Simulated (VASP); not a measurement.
# Si (P6_3/mmc) in VASP: a series of runs

One crystal, Si, is run at these levels: PBE; tasks: single point.

Program: VASP 6.6.1. These are calculated values, not measurements. Logs are shortened: lines on timing, memory, paths and dates and some standing lists are left out, and cuts for length are marked.

## (1) Starting point

The structure is hexagonal, space group P6_3/mmc (No. 194). The conventional cell has a = 3.831 Å, b = 3.831 Å, c = 6.333 Å, α = 90.00°, β = 90.00°, γ = 120.00°. Si (site symmetry 3m) has 4 Si at 2.35 to 2.37 Å as nearest neighbours.

This isn't the form of Si at room conditions, which is diamond.

## (2) Single point, PBE

INCAR reads:

```
PREC     = Accurate       # precision mode
ENCUT    = 520            # plane-wave cutoff, eV
EDIFF    = 1E-6           # SCF threshold, eV
ISMEAR   = 1              # smearing method
SIGMA    = 0.0388         # smearing width, eV
LREAL    = False          # projectors in reciprocal space
LASPH    = True           # aspherical terms in the spheres
NELM     = 80             # most SCF steps
ALGO     = Normal         # electronic algorithm
ISIF     = 2              # what is computed and relaxed
LWAVE    = False          # write WAVECAR
LCHARG   = True           # write CHGCAR
GGA      = PE             # functional
LELF     = True           # ELF
LVHAR    = True         
NBANDS   = 16             # bands
```

KPOINTS reads:

```
Automatic mesh
0
Gamma
  2 2 1
```

POSCAR reads:

```
Si
1.0
    3.8313174600      0.0000000000      0.0000000000
   -1.9156587300      3.3180182500      0.0000000000
    0.0000000000      0.0000000000      6.3326220000
Si
4
Direct
    0.3333333301      0.6666666707      0.0630095006
    0.6666666699      0.3333333293      0.5630095006
    0.3333333301      0.6666666707      0.4369904994
    0.6666666699      0.3333333293      0.9369904994
```

Potentials or basis: VASP PAW PBE potentials, release 64 (Si).

On the command line:

```
cat potpaw_PBE.64/Si/POTCAR > POTCAR
mpirun -np 1 vasp_std > vasp.out
```

OUTCAR:

```text
PREC = Accurate
   ENCUT = 520
   EDIFF = 1E-6
   ISMEAR = 1
   LREAL = False
   LASPH = True
   NELM = 80
   ISIF = 2
   GGA = PE

 ion  position               nearest neighbor table
   1  0.333  0.667  0.063-   4 2.35   4 2.35   4 2.35   3 2.37
   2  0.667  0.333  0.563-   3 2.35   3 2.35   3 2.35   4 2.37
   3  0.333  0.667  0.437-   2 2.35   2 2.35   2 2.35   1 2.37
   4  0.667  0.333  0.937-   1 2.35   1 2.35   1 2.35   2 2.37

  LATTYP: Found a hexagonal cell.
 ALAT       =     3.8313174600
 C/A-ratio  =     1.6528575526

  Lattice vectors:

 A1 = (   3.8313174600,   0.0000000000,   0.0000000000)
 A2 = (  -1.9156587300,   3.3180182500,   0.0000000000)
 A3 = (   0.0000000000,   0.0000000000,   6.3326220000)

Analysis of symmetry for initial positions (statically):
=====================================================================
 Subroutine PRICEL returns:
 Original cell was already a primitive cell.

 Routine SETGRP: Setting up the symmetry group for a
 hexagonal supercell.

 Subroutine GETGRP returns: Found 24 space group operations
 (whereof 12 operations were pure point group operations)
 out of a pool of 24 trial point group operations.

The static configuration has the point symmetry D_3d.
 The point group associated with its full space group is D_6h.

Analysis of symmetry for dynamics (positions and initial velocities):
=====================================================================
 Subroutine PRICEL returns:
 Original cell was already a primitive cell.

 Routine SETGRP: Setting up the symmetry group for a
 hexagonal supercell.

 Subroutine GETGRP returns: Found 24 space group operations
 (whereof 12 operations were pure point group operations)
 out of a pool of 24 trial point group operations.

The dynamic configuration has the point symmetry D_3d.
 The point group associated with its full space group is D_6h.

 Subroutine INISYM returns: Found 24 space group operations
 (whereof 12 operations are pure point group operations),
 and found     1 'primitive' translations

----------------------------------------------------------------------------------------

                                     Primitive cell

  volume of cell :      80.5027

  direct lattice vectors                    reciprocal lattice vectors
     3.831317460  0.000000000  0.000000000     0.261006823  0.150692360  0.000000000
    -1.915658730  3.318018250  0.000000000     0.000000000  0.301384720  0.000000000
     0.000000000  0.000000000  6.332622000     0.000000000  0.000000000  0.157912473

  length of vectors
     3.831317460  3.831317460  6.332622000     0.301384720  0.301384720  0.157912473

  position of ions in fractional coordinates (direct lattice)
     0.333333330  0.666666671  0.063009501
     0.666666670  0.333333329  0.563009501
     0.333333330  0.666666671  0.436990499
     0.666666670  0.333333329  0.936990499

  ion indices of the primitive-cell ions
   primitive index   ion index
                 1           1
                 2           2
                 3           3
                 4           4

----------------------------------------------------------------------------------------

 KPOINTS: Automatic mesh

Automatic generation of k-mesh.
 Grid dimensions read from file:
 generate k-points for:    2    2    1

 Generating k-lattice:

  Cartesian coordinates                     Fractional coordinates (reciprocal lattice)
     0.130503412  0.075346180  0.000000000     0.500000000  0.000000000  0.000000000
     0.000000000  0.150692360  0.000000000     0.000000000  0.500000000  0.000000000
     0.000000000  0.000000000  0.157912473     0.000000000  0.000000000  1.000000000

  Length of vectors
     0.150692360  0.150692360  0.157912473

  Shift w.r.t. Gamma in fractional coordinates (k-lattice)
     0.000000000  0.000000000  0.000000000

 Subroutine IBZKPT returns following result:
 ===========================================

 Found      2 irreducible k-points:

 Following reciprocal coordinates:
            Coordinates               Weight
  0.000000  0.000000  0.000000      1.000000
  0.500000  0.000000  0.000000      3.000000
   k-points           NKPTS =      2   k-points in BZ     NKDIM =      2   number of bands    NBANDS=     16
   number of dos      NEDOS =    301   number of ions     NIONS =      4
   total plane-waves  NPLWV =  37632
   dimension x,y,z NGX =    28 NGY =   28 NGZ =   48
   dimension x,y,z NGXF=    56 NGYF=   56 NGZF=   96
   ions per type =               4
   NGX,Y,Z   is equivalent  to a cutoff of  12.15, 12.15, 12.60 a.u.
   NGXF,Y,Z  is equivalent  to a cutoff of  24.30, 24.30, 25.20 a.u.
 SYSTEM =  unknown system
   PREC   = accura    normal or accurate (medium, high low for compatibility)
   ISTART =      0    job   : 0-new  1-cont  2-samecut
   ICHARG =      2    charge: 1-file 2-atom 10-const
   ISPIN  =      1    spin polarized calculation?
   LNONCOLLINEAR =      F non collinear calculations
   LSORBIT =      F    spin-orbit coupling
   LASPH  =      T    aspherical Exc in radial PAW
   ENCUT  =  520.0 eV  38.22 Ry    6.18 a.u.   7.12  7.12 11.77*2*pi/ulx,y,z
   NELM   =     80;   NELMIN=  2; NELMDL= -5     # of ELM steps
   EDIFF  = 0.1E-05   stopping-criterion for ELM
   LREAL  =      F    real-space projection
   EDIFFG = 0.1E-04   stopping-criterion for IOM
   NSW    =      0    number of steps for IOM
   IBRION =     -1    ionic relax: 0-MD 1-quasi-New 2-CG
   NFREE  =      0    steps in history (QN), initial steepest desc. (CG)
   ISIF   =      2    stress and relaxation
   ISYM   =      2    0-nonsym 1-usesym 2-fastsym
   POTIM  = 0.5000    time-step for ionic-motion
   TEBEG  =    0.0;   TEEND  =   0.0 temperature during run
   PSTRESS=    0.0 pullay stress
   NELECT =      16.0000    total number of electrons
   NUPDOWN=      -1.0000    fix difference up-down
   EMIN   =  10.00;   EMAX   =-10.00  energy-range for DOS
   EFERMI =   0.00;   METHOD = LEGACY
   ISMEAR =     1;   SIGMA  =   0.04  broadening in eV -4-tet -1-fermi 0-gaus
   EFERMI_NEDOS =   21; number of points for ismear=-14 and -15
   IALGO  =     38    algorithm
   IMIX   =      4    mixing-type and parameters
     AMIX     =   0.40;   BMIX     =  1.00
     AMIX_MAG =   1.60;   BMIX_MAG =  1.00
  volume/ion in A,a.u.               =      20.13       135.81
  Fermi-wavevector in a.u.,A,eV,Ry     =   0.955384  1.805414 12.418837  0.912759
  Thomas-Fermi vector in A             =   2.084217
   LORBIT       =      0    0 simple, 1 ext, 2 COOP (PROOUT), +10 PAW based schemes
   GGA     = PE    functional components
   LHFCALC =     F    Hartree Fock is set to
   AEXX    =    0.0000 exact exchange contribution
   IVDW    =     0    specifies the selected vdW correction
   LEPSILON=     F    determine dielectric tensor
   LRPA    =     F    only Hartree local field effects (RPA)
 non-spin polarized calculation
 Methfessel and Paxton  Order N= 1 SIGMA  =   0.04
  energy-cutoff  :      520.00
  volume of cell :       80.50
 maximum number of plane-waves:      2200
   NGX = 15   NGY = 15   NGZ = 23

 number of electron      15.9999999 magnetization

 Free energy of the ion-electron system (eV)
  ---------------------------------------------------
  ext. energy  EPLUGINS =         0.00000000
  ---------------------------------------------------
  free energy    TOTEN  =       -19.41919796 eV

  energy without entropy =      -19.42032275  energy(sigma->0) =      -19.41957289

 E-fermi :   6.2160     XC(G=0):  -9.3230

 val. band max:        6.1832972716   @ k =   0.0000   0.0000   0.0000
 cond. band min:       6.5243218978   @ k =   0.5000   0.0000   0.0000
 fundamental gap:      0.3410246261
 Fermi energy:         6.2159619904

 k-point     1 :       0.0000    0.0000    0.0000
  band No.  band energies     occupation
      1      -6.0602      2.00000
      2      -3.7460      2.00000
      3      -1.1269      2.00000
      4       4.6421      2.00000
      5       4.6421      2.00000
      6       5.7624      2.00000
      7       6.1833      2.00000
      8       6.1833      2.00000
      9       7.1481      0.00000
     10       8.1007      0.00000
     11       8.1007      0.00000
     12       8.4782      0.00000
     13       9.6801      0.00000
     14      10.2844      0.00000
     15      10.2844      0.00000
     16      12.0102      0.00000

 k-point     2 :       0.5000    0.0000    0.0000
  band No.  band energies     occupation
      1      -3.8724      2.00000
      2      -2.3047      2.00000
      3      -1.4587      2.00000
      4       0.1898      2.00000
      5       1.4351      2.00000
      6       3.0880      2.00000
      7       3.1073      2.00000
      8       4.7267      2.00000
      9       6.5243     -0.00000
     10       8.4884      0.00000
     11       9.0685      0.00000
     12       9.1966      0.00000
     13      10.5599      0.00000
     14      12.1931      0.00000
     15      12.5502      0.00000
     16      14.2044      0.00000

------------------------ aborting loop because EDIFF is reached ----------------------------------------

  FORCE on cell =-STRESS in cart. coord.  units (eV):
  Direction    XX          YY          ZZ          XY          YZ          ZX
  --------------------------------------------------------------------------------------
  -------------------------------------------------------------------------------------
  Total        4.2153240      4.2153240     -2.4068171     -0.0000000      0.0000000      0.0000000
  in kB       83.8940315     83.8940315    -47.9008465     -0.0000000      0.0000000      0.0000000
  external PRESSURE =      39.9624055 kB  Pullay stress =       0.0000000 kB

 VOLUME and BASIS-vectors are now :
 -----------------------------------------------------------------------------
  energy-cutoff  :      520.00
  volume of cell :       80.50
      direct lattice vectors                 reciprocal lattice vectors
     3.831317460  0.000000000  0.000000000     0.261006823  0.150692360  0.000000000
    -1.915658730  3.318018250  0.000000000     0.000000000  0.301384720  0.000000000
     0.000000000  0.000000000  6.332622000     0.000000000  0.000000000  0.157912473

 POSITION                                       TOTAL-FORCE (eV/Angst)
 -----------------------------------------------------------------------------------
     -0.00000      2.21201      0.39902         0.000000      0.000000     -0.580175
      1.91566      1.10601      3.56533         0.000000     -0.000000     -0.580175
     -0.00000      2.21201      2.76730        -0.000000      0.000000      0.580175
      1.91566      1.10601      5.93361         0.000000     -0.000000      0.580175
 -----------------------------------------------------------------------------------
    total drift:                               -0.000000      0.000000     -0.000000

  FREE ENERGIE OF THE ION-ELECTRON SYSTEM (eV)
  ---------------------------------------------------
  free  energy   TOTEN  =       -19.4191979554 eV

  energy  without entropy=      -19.4203227491  energy(sigma->0) =      -19.41957289
```

Run time: 4.5 s. Hardware: 1 thread of AMD EPYC 7R13 (Zen 3), shared host; peak memory 0.14 GiB.

What came out:

```yaml
Free_energy: -19.4192 eV
Pressure: 4.0 GPa
Largest_force: 0.580 eV/Å
Band_gap_on_the_k_mesh: 0.34 eV, indirect (least direct gap 0.96 eV)
```

Forces on the atoms (eV/Å):
```
Si   0.000  0.000 -0.580
Si   0.000  0.000 -0.580
Si   0.000  0.000  0.580
Si   0.000  0.000  0.580
```

Stress tensor (GPa, compression positive):
```
 8.39  0.00  0.00
 0.00  8.39  0.00
 0.00  0.00 -4.79
```

Caveat: the k mesh is coarse (spacing up to 0.99 Å⁻¹), so the values aren't converged; an odd mesh through Γ misses points on the zone boundary, where band edges often lie.

[end of part 1 of 2]
